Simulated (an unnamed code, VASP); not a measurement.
## BaTiO3 in two plane-wave programs

Wanted: the spread between two codes on one cell, functional and k mesh.

Method: plane waves, with VASP 6.6.1 beside it; single point at PBEsol and single point at r2SCAN, in the unnamed code.

## (1) The starting structure

Symmetry: Pm-3m, No. 221, cubic system. Conventional cell: a = 4.009 Å, b = 4.009 Å, c = 4.009 Å, α = 90.00°, β = 90.00°, γ = 90.00°. Nearest to Ba lie 12 O at 2.84 Å. Ti has 6 O at 2.00 Å nearest. Nearest to O lie 2 Ti at 2.00 Å and 4 Ba at 2.84 Å. Farther neighbours and most contacts between anions are not listed.

## (2) VASP: single point, PBEsol

With cell and atoms fixed, the geometry can't cause a difference; cores, projectors, grids and the points listed under the comparison can.

Lines of VASP's logs that name or quote its potential files are left out.

Input file INCAR:

```
SYSTEM = BaTiO3
PREC = Accurate
ENCUT = 520
EDIFF = 1E-05
NELM = 100
ISMEAR = 0
SIGMA = 0.05
LREAL = .FALSE.
ALGO = Normal
GGA = PS
NBANDS = 26
LASPH = .TRUE.
LORBIT = 11
LWAVE = .FALSE.
LCHARG = .FALSE.
KPAR = 8
```

Input file POSCAR:

```
BaTiO3
1.0
    4.0094400000      0.0000000000      0.0000000000
    0.0000000000      4.0094400000      0.0000000000
    0.0000000000      0.0000000000      4.0094400000
Ba Ti O
1 1 3
Direct
    0.5000000000      0.5000000000      0.5000000000
    0.0000000000      0.0000000000      0.0000000000
    0.0000000000      0.0000000000      0.5000000000
    0.0000000000      0.5000000000      0.0000000000
    0.5000000000      0.0000000000      0.0000000000
```

Input file KPOINTS:

```
Automatic mesh
0
Gamma
6 6 6
0 0 0
```

Potentials, in the order of the species: Ba_sv, Ti_sv and O (PBE family, release 64).

Started as:

```sh
$ mpirun -np 8 vasp_std
```

Numbers of over 12 decimals in the logs are rounded to 6 here.

The log of the run:

```text
[banner, memory and clock lines left out]
running    8 mpi-ranks, on    1 nodes
 distrk:  each k-point on    1 cores,    8 groups
 distr:  one band on    1 cores,    1 groups

 POSCAR found type information on POSCAR BaTiO
 POSCAR found :  3 types and       5 ions
|                                                                             |
|           W    W    AA    RRRRR   N    N  II  N    N   GGGG   !!!           |
|           W    W   A  A   R    R  NN   N  II  NN   N  G    G  !!!           |
|           W    W  A    A  R    R  N N  N  II  N N  N  G       !!!           |
|           W WW W  AAAAAA  RRRRR   N  N N  II  N  N N  G  GGG   !            |
|           WW  WW  A    A  R   R   N   NN  II  N   NN  G    G                |
|           W    W  A    A  R    R  N    N  II  N    N   GGGG   !!!           |
|                                                                             |
|     For optimal performance we recommend to set                             |
|       NCORE = 2 up to number-of-cores-per-socket                            |
|     NCORE specifies how many cores store one orbital (NPAR=cpu/NCORE).      |
|     This setting can greatly improve the performance of VASP for DFT.       |
|     The default, NCORE=1 might be grossly inefficient on modern             |
|     multi-core architectures or massively parallel machines. Do your        |
|     Unfortunately you need to use the default for GW and RPA                |
|     calculations (for HF NCORE is supported but not extensively tested      |
|     yet).                                                                   |
|                                                                             |

|                                                                             |
|               ----> ADVICE to this user running VASP <----                  |
|                                                                             |
|     You enforced a specific xc type in the INCAR file but a different       |
|     [... a line on the potential file left out ...]
|     I HOPE YOU KNOW WHAT YOU ARE DOING!                                     |
|                                                                             |

 LDA part: xc-table for (Slater+PW92), standard interpolation
 POSCAR, INCAR and KPOINTS ok, starting setup
 FFT: planning ... GRIDC
 FFT: planning ... GRID_SOFT
 FFT: planning ... GRID
 WAVECAR not read
 entering main loop
       N       E                     dE             d eps       ncg     rms          rms(c)
DAV:   1     0.424706705799E+03    0.42471E+03   -0.20580E+04  1040   0.163E+03
DAV:   2    -0.101427411796E+02   -0.43485E+03   -0.42069E+03  1244   0.439E+02
DAV:   3    -0.503179150517E+02   -0.40175E+02   -0.38021E+02  1266   0.136E+02
DAV:   4    -0.523075363194E+02   -0.19896E+01   -0.19870E+01  1600   0.272E+01
DAV:   5    -0.523463090154E+02   -0.38773E-01   -0.38758E-01  1402   0.358E+00    0.224E+01
DAV:   6    -0.422290424124E+02    0.10117E+02   -0.61987E+01  1522   0.693E+01    0.981E+00
DAV:   7    -0.421356325337E+02    0.93410E-01   -0.96662E+00  1364   0.221E+01    0.637E+00
DAV:   8    -0.419678149211E+02    0.16782E+00   -0.11261E+00  1280   0.985E+00    0.246E+00
DAV:   9    -0.419845126247E+02   -0.16698E-01   -0.22552E-01  1320   0.294E+00    0.111E+00
DAV:  10    -0.419745444928E+02    0.99681E-02   -0.93848E-02  1352   0.248E+00    0.609E-01
DAV:  11    -0.419705008332E+02    0.40437E-02   -0.26125E-02  1568   0.129E+00    0.156E-01
DAV:  12    -0.419701090989E+02    0.39173E-03   -0.30067E-03  1308   0.536E-01    0.671E-02
DAV:  13    -0.419701329765E+02   -0.23878E-04   -0.17340E-04  1382   0.104E-01    0.472E-02
DAV:  14    -0.419700953780E+02    0.37599E-04   -0.15475E-04  1168   0.662E-02    0.845E-03
DAV:  15    -0.419700958088E+02   -0.43081E-06   -0.45891E-06   660   0.167E-02
   1 F= -.41970096E+02 E0= -.41970096E+02  d E =-.130915E-13
```

From OUTCAR (step 2):

```text
ion  position               nearest neighbor table
   1  0.500  0.500  0.500-   3 2.84   4 2.84   5 2.84   4 2.84   5 2.84   3 2.84   5 2.84   5 2.84
                             3 2.84   4 2.84   4 2.84   3 2.84   2 3.47   2 3.47   2 3.47   2 3.47
   2  0.000  0.000  0.000-   3 2.00   4 2.00   5 2.00   3 2.00   4 2.00   5 2.00   1 3.47   1 3.47
                             1 3.47   1 3.47   1 3.47   1 3.47   1 3.47   1 3.47
   3  0.000  0.000  0.500-   2 2.00   2 2.00   1 2.84   1 2.84   1 2.84   1 2.84
   4  0.000  0.500  0.000-   2 2.00   2 2.00   1 2.84   1 2.84   1 2.84   1 2.84
   5  0.500  0.000  0.000-   2 2.00   2 2.00   1 2.84   1 2.84   1 2.84   1 2.84

  LATTYP: Found a simple cubic cell.
 ALAT       =     4.0094400000

 Subroutine GETGRP returns: Found 48 space group operations
 (whereof 48 operations were pure point group operations)

The static configuration has the point symmetry O_h .

 Found     20 irreducible k-points:

   k-points           NKPTS =     20   k-points in BZ     NKDIM =     20   number of bands    NBANDS=     26

   dimension x,y,z NGX =    30 NGY =   30 NGZ =   30
   dimension x,y,z NGXF=    60 NGYF=   60 NGZF=   60

   ENCUT  =  520.0 eV  38.22 Ry    6.18 a.u.   7.45  7.45  7.45*2*pi/ulx,y,z

   NELECT =      40.0000    total number of electrons

 k-points in reciprocal lattice and weights: Automatic mesh
   0.00000000  0.00000000  0.00000000       0.005
   0.16666667  0.00000000  0.00000000       0.028
   0.33333333  0.00000000  0.00000000       0.028
   0.50000000  0.00000000  0.00000000       0.014
   0.16666667  0.16666667  0.00000000       0.056
   0.33333333  0.16666667  0.00000000       0.111
   0.50000000  0.16666667  0.00000000       0.056
   0.33333333  0.33333333  0.00000000       0.056
   0.50000000  0.33333333  0.00000000       0.056
[...]
0.50000000  0.50000000  0.33333333       0.028
   0.50000000  0.50000000  0.50000000       0.005

 average (electrostatic) potential at core
       1 -32.8211       2 -76.8778       3 -69.7266       4 -69.7266       5 -69.7266

 E-fermi :   3.8968

 k-point     1 :       0.0000    0.0000    0.0000
  band No.  band energies     occupation
    ...
     16       2.5499      2.00000
     17       2.5499      2.00000
     18       3.5018      2.00000
     19       3.5018      2.00000
     20       3.5018      2.00000
     21       5.3383      0.00000
     22       5.3383      0.00000
     23       5.3383      0.00000
     24       7.5489      0.00000
     25       7.5489      0.00000
    ...

 k-point     2 :       0.1667    0.0000    0.0000
  band No.  band energies     occupation
    ...
     16       2.2545      2.00000
     17       2.3038      2.00000
     18       2.8651      2.00000
     19       3.3153      2.00000
     20       3.3153      2.00000
     21       5.3778      0.00000
     22       5.8725      0.00000
     23       5.8725      0.00000
     24       7.5511      0.00000
     25       8.2334      0.00000
    ...

 k-point     3 :       0.3333    0.0000    0.0000
  band No.  band energies     occupation
    ...
     16       1.9009      2.00000
     17       1.9009      2.00000
     18       1.9977      2.00000
     19       3.0424      2.00000
     20       3.0424      2.00000
     21       5.4597      0.00000
     22       6.7281      0.00000
     23       6.7281      0.00000
     24       7.5546      0.00000
     25       9.1805      0.00000
    ...

  Total       -1.3025316     -1.3025316     -1.3025316      0.0000000      0.0000000     -0.0000000
  in kB      -32.3778265    -32.3778265    -32.3778265      0.0000000      0.0000000     -0.0000000
  external PRESSURE =     -32.3778265 kB  Pullay stress =       0.0000000 kB

  energy-cutoff  :      520.00
  volume of cell :       64.45
      direct lattice vectors                 reciprocal lattice vectors
     4.009440000  0.000000000  0.000000000     0.249411389  0.000000000  0.000000000
     0.000000000  4.009440000  0.000000000     0.000000000  0.249411389  0.000000000
     0.000000000  0.000000000  4.009440000     0.000000000  0.000000000  0.249411389

 POSITION                                       TOTAL-FORCE (eV/Angst)
 -----------------------------------------------------------------------------------
      2.00472      2.00472      2.00472         0.000000      0.000000      0.000000
      0.00000      0.00000      0.00000         0.000000      0.000000      0.000000
      0.00000      0.00000      2.00472         0.000000      0.000000      0.000000
      0.00000      2.00472      0.00000         0.000000      0.000000      0.000000
      2.00472      0.00000      0.00000         0.000000      0.000000      0.000000
 -----------------------------------------------------------------------------------
    total drift:                                0.000000     -0.000000      0.000000

  FREE ENERGIE OF THE ION-ELECTRON SYSTEM (eV)
  ---------------------------------------------------
  free  energy   TOTEN  =       -41.9700958088 eV

  energy  without entropy=      -41.9700958088  energy(sigma->0) =      -41.97009581

 total charge
# of ion       s       p       d       tot
------------------------------------------
    1        2.003   5.633   0.333   7.969
    2        2.211   6.271   1.702  10.183
    3        1.559   3.443   0.000   5.002
    4        1.559   3.443   0.000   5.002
    5        1.559   3.443   0.000   5.002
--------------------------------------------------
tot          8.889  22.233   2.035  33.158

[... 3 further parts left out ...]
```

The run ends at a pressure of -3.24 GPa.

## (3) the unnamed code: single point, PBEsol

The unnamed code runs on its default PAW (the set named soft_2) files.

The same cell, functional, mesh and smearing now go to the unnamed code, which takes its cutoff from its data sets.

Input file input.yaml:

```yaml
crystal:
  lattice:
    - [4.00944, 0.0, 0.0]
    - [0.0, 4.00944, 0.0]
    - [0.0, 0.0, 4.00944]
  atoms:
    - { symbol: Ba, position: [0.5, 0.5, 0.5] }
    - { symbol: Ti, position: [0.0, 0.0, 0.0] }
    - { symbol: O, position: [0.0, 0.0, 0.5] }
    - { symbol: O, position: [0.0, 0.5, 0.0] }
    - { symbol: O, position: [0.5, 0.0, 0.0] }
hamiltonian:
  xc: pbesol
  pseudopotentials: { kind: paw }
kpoints:
  mp_grid: { grid: [6, 6, 6] }
scf:
  occupations: { method: gaussian, width: 0.05 }
  n_extra_bands: 5
output:
  forces: true
  stress: true
  eigenvalues: true
```

Started as:

```sh
$ dft run input.yaml --threads 2 --pin off --max-ram 4608MiB --backend cpu --events-out ev --progress --plain --runs-dir out
```

The log of the run:

```text
scf.n_extra_bands = 5 over 20 filled bands (N_el = 40.0): the run solves 25 bands
Engine: dft, aarch64-unknown-linux-gnu
Pseudopotentials: kind: paw
Pseudopotential: Ba, paw, valence charge 10, recommended cutoff 420 eV (normal), Ba.paw
Pseudopotential: Ti, paw, valence charge 12, recommended cutoff 420 eV (normal), Ti.paw
Pseudopotential: O, paw, valence charge 6, recommended cutoff 420 eV (normal), O.paw
Functional definition: PBEsol
  exchange = pbesol_x
  correlation = pbesol_c
Crystal: 5 atoms, lattice volume = 64.454 Å³
Basis set: ecut = 420 eV, 1237 PW (Γ), exchange–correlation on 54×54×54 points (8 copies of the dense FFT grid, shifted against one another)
Bands: 25, of which v1, the nominal top of the filled ones, is band 20 counted from 1 (19 counted from 0)
Symmetry: 48 space group operations
Space group: Pm-3m (ITA 221), of the structure as read, at distance tolerance 4.0e-5 Å
k-points: 20 of 216
Non-local potential: Ba, projectors of the file, l = 0: 3, l = 1: 2, l = 2: 2, l = 3: 2
Non-local potential: Ti, projectors of the file, l = 0: 3, l = 1: 2, l = 2: 3, l = 3: 1
Non-local potential: O, projectors of the file, l = 0: 2, l = 1: 2, l = 2: 1
PAW form: soft (Blöchl's): semilocal exchange-correlation on the pseudo side does not see the compensation charge
PAW frozen core: Ba, regenerated for the run's functional, and the local potential with it (the file was generated under x = pbe(κ = 0.804, μ = 0.219515), c = pbe(β = 0.066725))
PAW frozen core: Ti, regenerated for the run's functional, and the local potential with it (the file was generated under x = pbe(κ = 0.804, μ = 0.219515), c = pbe(β = 0.066725))
PAW frozen core: O, regenerated for the run's functional, and the local potential with it (the file was generated under x = pbe(κ = 0.804, μ = 0.219515), c = pbe(β = 0.066725))
PAW one-centre angular grid: Ba, 194 points (default); XC on 64 Gauss nodes
PAW one-centre angular grid: Ti, 590 points (default); XC on 64 Gauss nodes
PAW one-centre angular grid: O, 110 points (default); XC on 64 Gauss nodes
Initial density: superposition of atomic densities (neutral atoms: chi_scale 0, normalization atom), corrected by the library's trained network
Initial wavefunctions: pseudopotential atomic-orbital guess
Functional: x = pbesol(κ = 0.804, μ = 0.123457), c = pbesol(β = 0.046)
SCF iter   1: F=—  HF=-10027.466123 eV  |F-HF|=—  |Δ(HF+E_count)|=         —  Δρ=1.70e-2  dr2=1.63e-1  ethr=1.77e-3  ⟨swp⟩=6.2  Hψ=2472  notcnv=0
preconditioner: auto → Resta (q_TF=auto, 2.520 Å⁻¹)  ε∞=6.0  [insulator: Δε(μ)=1.564 eV  Ē_g=11.748 eV  σ=0.050 eV  W_gap=1.00  n_scr=18 (ndim 8)  ℏωp=26.2 eV  f_vac=0.000  D(μ)=0.00/eV (n_scr^D=0)  ε∞_Penn≈6.0]
SCF iter   2: F=—  HF=-10027.433237 eV  |F-HF|=—  |Δ(HF+E_count)|=   3.29e-2  Δρ=4.41e-3  dr2=1.51e-2  ethr=4.07e-4  ⟨swp⟩=2.3  Hψ=910  notcnv=0  defer=19
SCF iter   3: F=—  HF=-10027.431520 eV  |F-HF|=—  |Δ(HF+E_count)|=   1.72e-3  Δρ=1.48e-3  dr2=1.72e-3  ethr=3.78e-5  ⟨swp⟩=2.2  Hψ=681  notcnv=0  defer=20
SCF iter   4: F=—  HF=-10027.431308 eV  |F-HF|=—  |Δ(HF+E_count)|=   2.11e-4  Δρ=1.51e-4  dr2=1.42e-5  ethr=4.31e-6  ⟨swp⟩=2.0  Hψ=657  notcnv=0  defer=20
SCF iter   5: F=—  HF=-10027.431600 eV  |F-HF|=—  |Δ(HF+E_count)|=   2.92e-4  Δρ=3.71e-5  dr2=7.38e-7  ethr=3.55e-8  ⟨swp⟩=2.0  Hψ=863  notcnv=0  defer=20
SCF iter   6: F=-10027.431600 eV  HF=-10027.431600 eV  |F-HF|=7.85e-9  |Δ(HF+E_count)|=   1.01e-7  Δρ=6.54e-6  dr2=2.23e-8  ethr=2.50e-10  ⟨swp⟩=10.0  Hψ=2764  notcnv=0
SCF 1 converged in 6 iterations: F = -10027.431600 eV  dr2 = 2.23e-8
  greatest PAW one-centre occupation: 0.999 electrons in one spin orbital (limit 2), on the Ti atom at site 1 (counted from 0), in its partial waves of l = 0
SCF converged after 6 iterations
Free energy (F): -10027.431600 eV
Harris-Foulkes:  -10027.431600 eV  (|F-HF|=7.85e-9)
Internal energy: -10027.431600 eV  (E = F + TS)
E sigma→0 (E₀):  -10027.431600 eV
Fermi energy:    10.962323 eV
--- Per-component energies (eV) ---
  E_band       = -147.110627
  E_kinetic    = 965.736027
  E_local      = -2096.241133  (includes V_loc(G=0)·N_el)
  E_nonlocal   = 206.691821
  E_hartree    = 814.075153
  E_xc         = -485.740357
  E_vxc        = -542.418124  (∫ρ·V_xc dr)
  E_paw        = -6616.369014  (= ΣΔE_a)
  E_vpaw       = -309.041560  (= ΣTr[D̂ρ^β])
  E_aug_tail   = 0.007302  (compensation charges beyond the density's cutoff)
  E_ewald      = -2815.988081
  E_core_change = 0.396681  (= ΣΔE_core)
  E_smearing   = -0.000000  (= −TS)
  E_closure    = -0.000000  (closes the sum)
  Σ components = -10027.431600   (vs F -10027.431600, Δ=0.00e0)
--- Forces (eV/Å), atoms counted from 1 ---
  atom   1  Ba     0.00000000     0.00000000     0.00000000
  atom   2  Ti    -0.00000000     0.00000000     0.00000000
  atom   3  O      0.00000000     0.00000000    -0.00000000
  atom   4  O      0.00000000     0.00000000    -0.00000000
  atom   5  O      0.00000000    -0.00000000     0.00000000
  max |Σ_I F_I| component: 1.67e-29 eV/Å
--- Stress (GPa, compression-positive) ---
       -5.016839      -0.000000       0.000000
       -0.000000      -5.016839       0.000000
       -0.000000       0.000000      -5.016839
  P = ⅓ Tr σ = -5.0168 GPa (-50.168 kbar)
--- Band table (eV; the first three rows and the last of 20) ---
  k-point 0: bands = [... 16 lower, 8.9659, 9.9754, 9.9754, 9.9754, 11.8401, 11.8401, 11.8401, 14.0537, ... 1 higher]
  k-point 1: bands = [... 16 lower, 8.7452, 9.3431, 9.7893, 9.7893, 11.8722, 12.3636, 12.3636, 14.0551, ... 1 higher]
  k-point 2: bands = [... 16 lower, 8.3640, 8.4850, 9.5185, 9.5185, 11.9382, 13.2113, 13.2113, 14.0576, ... 1 higher]
  k-point 19: bands = [... 16 lower, 7.7307, 10.0846, 10.0846, 10.0846, 14.2754, 14.2754, 14.2754, 16.8068, ... 1 higher]
```

Run time: 2.4 s. Hardware: 2 threads of Arm Neoverse N1, shared host; peak memory 0.33 GiB.

In the SCF lines HF is the Harris–Foulkes energy and dr2 the Hartree energy of the density residual, in eV; the loop may stop once dr2 is under the threshold and the program's other checks hold. Hψ counts applications of the Hamiltonian.

The run ends at a pressure of -5.02 GPa.

## (4) Comparison

Known differences besides the potentials themselves: the cutoff is 420 eV in the unnamed code and 520 eV in VASP; the unnamed code makes its cores anew for this functional, VASP keeps those of its PBE data sets. Total energies have different zeros and are not compared.

Both answers:

```csv
quantity,unnamed code,VASP,difference
pressure (GPa),-5.02,-3.24,-1.78
pressure without the unnamed code's Pulay correction (GPa),-5.61,-3.24,-2.37
gap on the k mesh (eV),1.756,1.687,+0.068
```

A gap on the mesh is an upper bound, since the band edges may lie between its points. The unnamed code's pressure holds a Pulay correction of 0.59 GPa; VASP's holds none.

## (5) What the set-up changes

Further runs change the set-up of one program: the unnamed code's method, potentials or start, or VASP's data sets, cutoff or form of LDA. The table gives the unnamed code less VASP for each quantity, since a change that brings one quantity closer may part another.

```
                                        run  pressure (GPa)  gap on the k mesh (eV)  pressure without the unnamed code's Pulay correction (GPa)
                                   as above            -1.8                   0.068                                              -2.4
                       cores kept as stored            -1.7                   0.067                                              -2.3
         unnamed's all-electron LAPW method            -1.8                   0.062
   unnamed's larger PAW set (cutoff 910 eV)            -1.8                   0.062
norm-conserving potentials (cutoff 1143 eV)            -2.1                   0.084
```

Wall times of the further runs, in the table's order: the unnamed code 2.2 s, the unnamed code 35 s, the unnamed code 8.5 s and the unnamed code 11 s, on 2 threads of Arm Neoverse N1, shared host.

## (6) the unnamed code: single point, PBEsol, volume scaled by 0.985

With cell and atoms fixed, the geometry can't cause a difference; cores, projectors, grids and the points listed under the comparison can. The cell compared in this pair holds 62.28 Å³, against 64.45 Å³ for the pair before.

The cell is a member of a volume series, scaled by 0.985 from a relaxed one, so a pressure remains.

Edit input.yaml of step 3 so:

```diff
@@ -2,5 +2,5 @@
   lattice:
-    - [4.00944, 0.0, 0.0]
-    - [0.0, 4.00944, 0.0]
-    - [0.0, 0.0, 4.00944]
+    - [3.96394275, 0.0, 0.0]
+    - [0.0, 3.96394275, 0.0]
+    - [0.0, 0.0, 3.96394275]
   atoms:
@@ -17,3 +17,3 @@
 scf:
-  occupations: { method: gaussian, width: 0.05 }
+  occupations: { method: gaussian, width: 0.03 }
   n_extra_bands: 5
@@ -23 +23,5 @@
   eigenvalues: true
+  write_density: true
+  write_potential: true
+  elf: true
+  volumetric_format: npy
```

The log of the run:

```text
[...]
Crystal: 5 atoms, lattice volume = 62.285 Å³
Basis set: ecut = 420 eV, 1213 PW (Γ), exchange–correlation on 54×54×54 points (8 copies of the dense FFT grid, shifted against one another)
Bands: 25, of which v1, the nominal top of the filled ones, is band 20 counted from 1 (19 counted from 0)
Symmetry: 48 space group operations
[...]
k-points: 20 of 216
[...]
k-point 0: bands = [... 16 lower, 9.3963, 10.5030, 10.5030, 10.5030, 12.3986, 12.3986, 12.3986, 14.7850, ... 1 higher]
  k-point 1: bands = [... 16 lower, 9.1628, 9.8493, 10.3071, 10.3071, 12.4333, 12.9518, 12.9518, 14.7880, ... 1 higher]
  k-point 2: bands = [... 16 lower, 8.7921, 8.9569, 10.0197, 10.0197, 12.5051, 13.8510, 13.8510, 14.7916, ... 1 higher]
  k-point 19: bands = [... 16 lower, 8.2467, 10.5741, 10.5741, 10.5741, 14.9838, 14.9838, 14.9838, 17.4596, ... 1 higher]
[key lines of the parts left out:]
SCF converged after 6 iterations
Free energy (F): -10027.461393 eV
Fermi energy:    11.486311 eV
P = ⅓ Tr σ = 0.8130 GPa (8.130 kbar)
```

Elapsed: 3.2 s, on 2 threads; peak memory 0.34 GiB; 5.8 s of CPU time.

The run ends at a pressure of 0.81 GPa.

(Part 1 of 2 ends here.)

[Lines on the potential files, build, host, timing and source positions are cut from VASP's logs without a mark.]

[Logs are printed without paths, hosts, clocks, repeated set-up lines and the standing remarks that a program may print on its own settings, such as how far it seeks lower states.]

[Hosts, paths, dates, database ids (printed as entryN), source tags and the programs' standing remarks are cut or masked in the printed files.]
